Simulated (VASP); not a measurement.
**Al16GeN14 (a cell with a defect): single point with PBE**

Al16GeN14 (a cell with a defect):

```
Al N Ge
1.0
     6.25951    0.00000    0.00000
    -3.12976    5.42090    0.00000
     0.00000    0.00000   10.03481
Al N Ge
16 14 1
Cartesian
  1.5421 0.9427 2.5507
  -0.0624 1.8790 5.0462
  1.5159 0.9553 7.5688
  -0.0122 1.7877 10.0897
  -0.0266 3.6085 2.5408
  -1.4568 4.8149 5.1631
  -0.0059 3.6121 7.5851
  -1.4442 4.5544 10.0302
  4.6611 0.8677 2.5807
  3.0591 1.8189 5.1187
  4.7195 0.9322 7.5585
  3.1235 1.6096 9.9330
  3.2822 3.4059 1.6726
  1.4043 4.6300 5.2121
  3.1405 3.6397 7.6003
  1.5534 4.5264 10.0496
  1.5332 1.0776 4.4107
  -0.0390 1.7810 1.9566
  1.4970 0.8816 9.4373
  -0.0054 1.8407 6.9367
  -0.1098 3.7137 4.4523
  0.0360 3.5904 9.4735
  -1.5552 4.5581 7.0130
  4.6063 0.9679 4.4858
  3.1046 1.5473 1.7622
  4.7333 0.8670 9.4351
  3.1322 1.8338 7.0193
  1.6455 4.4420 2.0051
  3.1666 3.5526 9.6476
  1.5710 4.5225 7.0490
  3.1694 3.8376 3.8726
```

```yaml
Program: VASP 6.6.1
Task: single point
Functional: PBE
Potentials_or_basis: VASP PAW PBE potentials, release 64 (Al, N, Ge_d)
Cutoff: 520 eV
k_mesh: 1 × 1 × 1, shifted
Occupations: fermi-dirac, width 0.01 eV
Spin: no spin polarisation
```

The largest force is 0.419 eV/Å.

Forces in eV/Å, atoms in the order of the input:
```
Al  -0.239  0.021  0.043
Al  -0.292  0.114 -0.054
Al   0.131 -0.035  0.030
Al  -0.178  0.104  0.102
Al   0.130 -0.117  0.013
Al   0.111 -0.164  0.036
Al   0.128 -0.031 -0.045
Al  -0.140 -0.128 -0.089
Al   0.280 -0.089  0.167
Al   0.183  0.034  0.044
Al   0.074 -0.080 -0.004
Al  -0.041  0.139 -0.137
Al  -0.007  0.169 -0.059
Al  -0.013  0.050 -0.325
Al   0.113 -0.072  0.009
Al  -0.080  0.056  0.007
N    0.078 -0.185  0.368
N   -0.045  0.090  0.028
N    0.198 -0.029 -0.044
N   -0.138  0.087  0.029
N    0.165  0.094 -0.115
N    0.100 -0.147  0.096
N   -0.201  0.012  0.008
N    0.165  0.009 -0.096
N    0.131  0.014 -0.068
N    0.186 -0.080 -0.006
N   -0.222  0.074 -0.003
N   -0.247 -0.138 -0.108
N    0.133  0.018 -0.125
N   -0.193  0.132  0.114
Ge  -0.267  0.079  0.185
```

Levels at points of the mesh, in eV from the Fermi level:
| k point | band 61 | band 62 | band 63 | band 64 | band 65 | band 66 | band 67 | band 68 | band 69 | band 70 |
| --- | --- | --- | --- | --- | --- | --- | --- | --- | --- | --- |
| (0.25, 0.25, 0.25) | -2.59 | -2.33 | -1.84 | -0.79 | -0.42 | 0.51 | 1.56 | 2.34 | 3.04 | 3.49 |

It took 2.8 min on 1 thread of AMD EPYC 9R45 96-Core Processor (Zen 5) (shared host), peak memory 0.45 GiB.

Caveat: the k points lie up to 1.16 Å⁻¹ apart; the cell carries a net charge on a neutralising background, which shifts energy and pressure; the cell is charged against a uniform background, so pressure and absolute levels hang on convention.
